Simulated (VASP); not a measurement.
Here is a VASP 6.6.1 calculation.

The input INCAR:

```
SYSTEM = CaPb
  PREC = Accurate
  ENCUT = 520
  EDIFF = 1E-8
  ISMEAR = 0
  SIGMA = 0.01
  LREAL = .FALSE.
  LASPH = .TRUE.
  NELM = 60
  ALGO = Normal
  ISIF = 2
  LWAVE = .FALSE.
  LCHARG = .FALSE.
  MAGMOM = 0 0 0 0 0 0
  LORBIT = 11
  LSORBIT = .TRUE.
  GGA_COMPAT = .FALSE.
  METAGGA = R2SCAN
  LMIXTAU = .TRUE.
  LEFG = .TRUE.
```

KPOINTS

```
regular mesh
0
G
  6 6 5
  0 0 0
```

POSCAR

```
CaPb
1.0
    3.8420417260      0.0000000000      0.0000000000
    0.0000000000      3.8420417260      0.0000000000
    0.0000000000      0.0000000000      4.9848360722
Pb Ca
1 1
Direct
    0.5000000000      0.5000000000      0.5000000000
    0.0000000000      0.0000000000      0.0000000000
```

Potentials or basis: VASP PAW PBE potentials, release 64 (Pb_d, Ca_sv).

Command:

```sh
$ cat potpaw_PBE.64/Pb_d/POTCAR potpaw_PBE.64/Ca_sv/POTCAR > POTCAR
$ mpirun -np 1 vasp_ncl > vasp.out
```

(1) What does it give for the pressure?

Answers

(1) -5.3 GPa.

Caveat: the PAW data sets were made with another functional, which shifts forces and pressure a little.

Time and hardware: the VASP run behind this (2 atoms in its input) took 24 min of wall time on one MPI rank of Intel Xeon 6975P-C (Granite Rapids). The host was shared with other jobs, which can slow a run.
